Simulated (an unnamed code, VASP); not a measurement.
# Sb2Se3 (Antimonselite) in two plane-wave programs, part 2 of 2

Wanted: the spread between two codes on one cell, functional and k mesh. The cell is taken from a series of runs on this material, whose earlier steps may have relaxed, scaled, displaced or heated it; both programs get it as it stands.

VASP 6.6.1 and the unnamed code.

So far. Step 2 (VASP: single point, PBE): The run ends at a pressure of 3.37 GPa, with forces up to 0.48 eV/Å.

## 3. The unnamed code: single point, PBE

Level of this step: the unnamed code beside VASP: Kohn-Sham DFT, plane waves, PBE (unnamed code).

The unnamed code runs on its default PAW (the set named soft_2) files.

The same cell, functional and mesh now go to the unnamed code, which takes its cutoff from its data sets.

Contents of input.yaml:

```yaml
crystal:
  lattice:
    - [11.77, 0.0, 0.0]
    - [0.0, 3.962, 0.0]
    - [0.0, 0.0, 11.62]
  atoms:
    - { symbol: Sb, position: [0.0305, 0.25, 0.328] }
    - { symbol: Sb, position: [0.9695, 0.75, 0.672] }
    - { symbol: Sb, position: [0.4695, 0.75, 0.828] }
    - { symbol: Sb, position: [0.5305, 0.25, 0.172] }
    - { symbol: Sb, position: [0.1478, 0.75, 0.0397] }
    - { symbol: Sb, position: [0.8522, 0.25, 0.9603] }
    - { symbol: Sb, position: [0.3522, 0.25, 0.5397] }
    - { symbol: Sb, position: [0.6478, 0.75, 0.4603] }
    - { symbol: Se, position: [0.0534, 0.25, 0.8732] }
    - { symbol: Se, position: [0.9466, 0.75, 0.1268] }
    - { symbol: Se, position: [0.4466, 0.75, 0.3732] }
    - { symbol: Se, position: [0.5534, 0.25, 0.6268] }
    - { symbol: Se, position: [0.1302, 0.75, 0.4434] }
    - { symbol: Se, position: [0.8698, 0.25, 0.5566] }
    - { symbol: Se, position: [0.3698, 0.25, 0.9434] }
    - { symbol: Se, position: [0.6302, 0.75, 0.0566] }
    - { symbol: Se, position: [0.2132, 0.25, 0.1935] }
    - { symbol: Se, position: [0.7868, 0.75, 0.8065] }
    - { symbol: Se, position: [0.2868, 0.75, 0.6935] }
    - { symbol: Se, position: [0.7132, 0.25, 0.3065] }
kpoints:
  mp_grid: { grid: [2, 6, 2] }
hamiltonian:
  xc: pbe
scf:
  occupations: { method: fixed }
  n_extra_bands: 371
output:
  optics: { e_range: [0, 25], de: 0.1, sigma: 0.2 }
```

Launch:

```console
$ dft run input.yaml --threads 32 --pin off --max-ram 82944MiB --backend cuda --events-out ev --progress --plain --runs-dir out --devices 1 --max-vram 78GiB
```

Numbers of over 12 decimals in the logs are rounded to 6 here.

Log:

```text
scf.n_extra_bands = 371 over 156 filled bands (N_el = 312.0): the run solves 527 bands
GPUs: using 1 of 1 available (devices: 1).
Engine: dft, aarch64-unknown-linux-gnu
Pseudopotentials: kind: paw
Pseudopotential: Sb, paw, valence charge 15, recommended cutoff 420 eV (normal), Sb.paw
Pseudopotential: Se, paw, valence charge 16, recommended cutoff 420 eV (normal), Se.paw
Functional definition: PBE
  parameter kappa = 0.804
  parameter beta = 0.066725
  exchange = pbe_x(kappa = kappa, mu = beta*pi^2/3)
  correlation = pbe_c(beta = beta)
device memory: the entry about to start is reckoned to put 34.9 GiB on a device that reports 157.4 GiB free (of which the cap on the GPU budget leaves the run 78.0 GiB)
GPU FFT provider: cuFFT
GPU libraries: cuBLAS 13.8.1, cuFFT 12.4.0, cuSOLVER 12.3.2
GPU matrix products: emulated (plane waves: as basis.precision tells), large ones in fixed point in workspaces of 1.00 GiB
Crystal: 20 atoms, lattice volume = 541.872 Å³
Basis set: ecut = 420 eV, 10641 PW (Γ)
Bands: 527, of which v1, the nominal top of the filled ones, is band 156 counted from 1 (155 counted from 0)
Symmetry: 8 space group operations
Space group: Pnma (ITA 62), of the structure as read, at distance tolerance 8.2e-5 Å
k-points: 16 of 24
Non-local potential: Sb, projectors of the file, l = 0: 2, l = 1: 2, l = 2: 2, l = 3: 2
Non-local potential: Se, projectors of the file, l = 0: 2, l = 1: 2, l = 2: 3, l = 3: 1
PAW form: soft (Blöchl's): semilocal exchange-correlation on the pseudo side does not see the compensation charge
PAW one-centre angular grid: Sb, 590 points (default); XC on 64 Gauss nodes
PAW one-centre angular grid: Se, 590 points (default); XC on 64 Gauss nodes
Initial density: superposition of atomic densities (neutral atoms: chi_scale 0, normalization atom), corrected by the library's trained network
Initial wavefunctions: pseudopotential atomic-orbital guess
GPU buffer pool allocated for 172800 grid points (all kernels)
GPU transforms: local potential and band sums: pruned to the plane-wave sphere, on 80×27×80
Functional: x = pbe(κ = 0.804, μ = 0.219515), c = pbe(β = 0.066725)
SCF iter   1: F=—  HF=-117509.680609 eV  |F-HF|=—  |Δ(HF+E_count)|=         —  Δρ=1.44e-3  dr2=2.49e-2  ethr=1.77e-3  ⟨swp⟩=4.0  Hψ=28165  notcnv=0  defer=5855
preconditioner: auto → Resta (q_TF=auto, 2.488 Å⁻¹)  ε∞=1.4  [insulator: Δε(μ)=1.045 eV  Ē_g=27.977 eV  n_scr=142 (ndim 8)  ℏωp=16.9 eV  f_vac=0.051  ε∞_Penn≈1.4]
SCF iter   2: F=—  HF=-117509.680378 eV  |F-HF|=—  |Δ(HF+E_count)|=   2.31e-4  Δρ=8.53e-4  dr2=1.14e-2  ethr=7.99e-6  ⟨swp⟩=2.0  Hψ=10606  notcnv=0  defer=5900
SCF iter   3: F=—  HF=-117509.680288 eV  |F-HF|=—  |Δ(HF+E_count)|=   8.96e-5  Δρ=5.19e-4  dr2=1.39e-3  ethr=3.66e-6  ⟨swp⟩=2.1  Hψ=3234  notcnv=0  defer=5900
SCF iter   4: F=—  HF=-117509.681259 eV  |F-HF|=—  |Δ(HF+E_count)|=   9.71e-4  Δρ=2.64e-4  dr2=6.48e-4  ethr=4.47e-7  ⟨swp⟩=2.0  Hψ=3400  notcnv=0  defer=5900
SCF iter   5: F=—  HF=-117509.680826 eV  |F-HF|=—  |Δ(HF+E_count)|=   4.33e-4  Δρ=6.89e-5  dr2=1.85e-5  ethr=2.08e-7  ⟨swp⟩=2.0  Hψ=3245  notcnv=0  defer=5854
SCF iter   6: F=—  HF=-117509.681997 eV  |F-HF|=—  |Δ(HF+E_count)|=   1.17e-3  Δρ=2.53e-5  dr2=3.11e-6  ethr=5.92e-9  ⟨swp⟩=2.0  Hψ=6099  notcnv=0  defer=5854
SCF iter   7: F=—  HF=-117509.682001 eV  |F-HF|=—  |Δ(HF+E_count)|=   4.95e-6  Δρ=6.63e-6  dr2=2.78e-7  ethr=9.96e-10  ⟨swp⟩=2.0  Hψ=3794  notcnv=0  defer=5854
SCF iter   8: F=—  HF=-117509.682002 eV  |F-HF|=—  |Δ(HF+E_count)|=   3.00e-7  Δρ=3.01e-6  dr2=7.21e-8  ethr=8.90e-11  ⟨swp⟩=2.0  Hψ=4754  notcnv=0  defer=5854
SCF iter   9: F=—  HF=-117509.682002 eV  |F-HF|=—  |Δ(HF+E_count)|=   8.34e-8  Δρ=1.09e-6  dr2=1.26e-8  ethr=2.31e-11  ⟨swp⟩=2.0  Hψ=3827  notcnv=0  defer=5854
SCF iter  10: F=—  HF=-117509.682002 eV  |F-HF|=—  |Δ(HF+E_count)|=   7.87e-9  Δρ=5.62e-7  dr2=2.17e-9  ethr=4.03e-12  ⟨swp⟩=2.0  Hψ=5072  notcnv=0  defer=5854
SCF iter  11: F=—  HF=-117509.682002 eV  |F-HF|=—  |Δ(HF+E_count)|=   3.59e-9  Δρ=2.10e-7  dr2=3.78e-10  ethr=1.00e-12  ⟨swp⟩=2.0  Hψ=3412  notcnv=0  defer=5854
SCF iter  12: F=—  HF=-117509.682002 eV  |F-HF|=—  |Δ(HF+E_count)|=  5.97e-10  Δρ=7.52e-8  dr2=8.48e-11  ethr=1.00e-12  ⟨swp⟩=2.0  Hψ=3146  notcnv=0  defer=5854
SCF iter  13: F=-117509.682002 eV  HF=-117509.682002 eV  |F-HF|=2.91e-11  |Δ(HF+E_count)|=  1.46e-11  Δρ=3.03e-8  dr2=4.88e-12  ethr=1.00e-12  ⟨swp⟩=13.4  Hψ=74898  notcnv=0
SCF 1 converged in 13 iterations: F = -117509.682002 eV  dr2 = 4.88e-12
  greatest PAW one-centre occupation: 1.000 electrons in one spin orbital (limit 2), on the Se atom at site 9 (counted from 0), in its partial waves of l = 2
device memory: the entry about to start is reckoned to put 0.1 GiB on a device that reports 157.3 GiB free (of which the cap on the GPU budget leaves the run 78.0 GiB)
Optics k sum: 0 of 16 k-points
Optics k sum: 1 of 16 k-points
[...]
Optics k sum: 16 of 16 k-points
device memory: the entry about to start is reckoned to put 0.1 GiB on a device that reports 157.3 GiB free (of which the cap on the GPU budget leaves the run 78.0 GiB)
SCF converged after 13 iterations
Free energy (F): -117509.682002 eV
Harris-Foulkes:  -117509.682002 eV  (|F-HF|=2.91e-11)
Internal energy: -117509.682002 eV  (E = F + TS)
E sigma→0 (E₀):  -117509.682002 eV
Fermi energy:    8.406958 eV
--- Per-component energies (eV) ---
  E_band       = -5977.834820
  E_kinetic    = 3076.554166
  E_local      = -43010.662628  (includes V_loc(G=0)·N_el)
  E_nonlocal   = -4254.883106
  E_hartree    = 20736.067283
  E_xc         = -2360.922960
  E_vxc        = -1950.885028  (∫ρ·V_xc dr)
  E_paw        = -59528.386488  (= ΣΔE_a)
  E_vpaw       = -1310.085661  (= ΣTr[D̂ρ^β])
  E_aug_tail   = -0.007070  (compensation charges beyond the density's cutoff)
  E_ewald      = -32167.441200
  E_smearing   = -0.000000  (= −TS)
  E_closure    = 0.000000  (closes the sum)
  Σ components = -117509.682002   (vs F -117509.682002, Δ=0.00e0)
--- Band table (eV; the first three rows and the last of 16) ---
[... rows of the band table ...]
```

It took 37 s on 1 × NVIDIA GB200 (shared by up to 2 runs) with 32 threads of Arm Neoverse V2, shared host; peak memory 11 GiB.

## 4. Differences

Known differences besides the potentials themselves: fixed occupations in the unnamed code, narrow Gaussian smearing in VASP; the data sets hold 312 valence electrons in the unnamed code (on its default PAW (the set named soft_2) files) and 112 in VASP; the cutoff is 420 eV in the unnamed code and 400 eV in VASP. Total energies have different zeros and are not compared.

Both answers:

| quantity | unnamed code | VASP | difference |
| --- | --- | --- | --- |
| gap on the k mesh (eV) | 1.024 | 1.000 | +0.024 |

A gap on the mesh is an upper bound, since the band edges may lie between its points.

## 5. Outcome

```
difference in gap on the k mesh (single point, PBE) : 0.024 eV
```

What this shows: The difference in gap on the k mesh is 0.024 eV (single point, PBE), within the 0.08 eV picked in this series as the mark of a large difference. The data sets hold unlike numbers of valence electrons (312 in the unnamed code and 112 in VASP), so part of the differences may come from the potentials. Such differences can come from data sets, numerical settings and the points named under the comparisons, not from the functional's error against experiment.

[Lines on the potential files, build, host, timing and source positions are cut from VASP's logs without a mark.]

[Logs are printed without paths, hosts, clocks, repeated set-up lines and the standing remarks that a program may print on its own settings, such as how far it seeks lower states.]

[Hosts, paths, dates, database ids (printed as entryN), source tags and the programs' standing remarks are cut or masked in the printed files.]

[VASP runs that did not converge can be left out without a line of their own.]
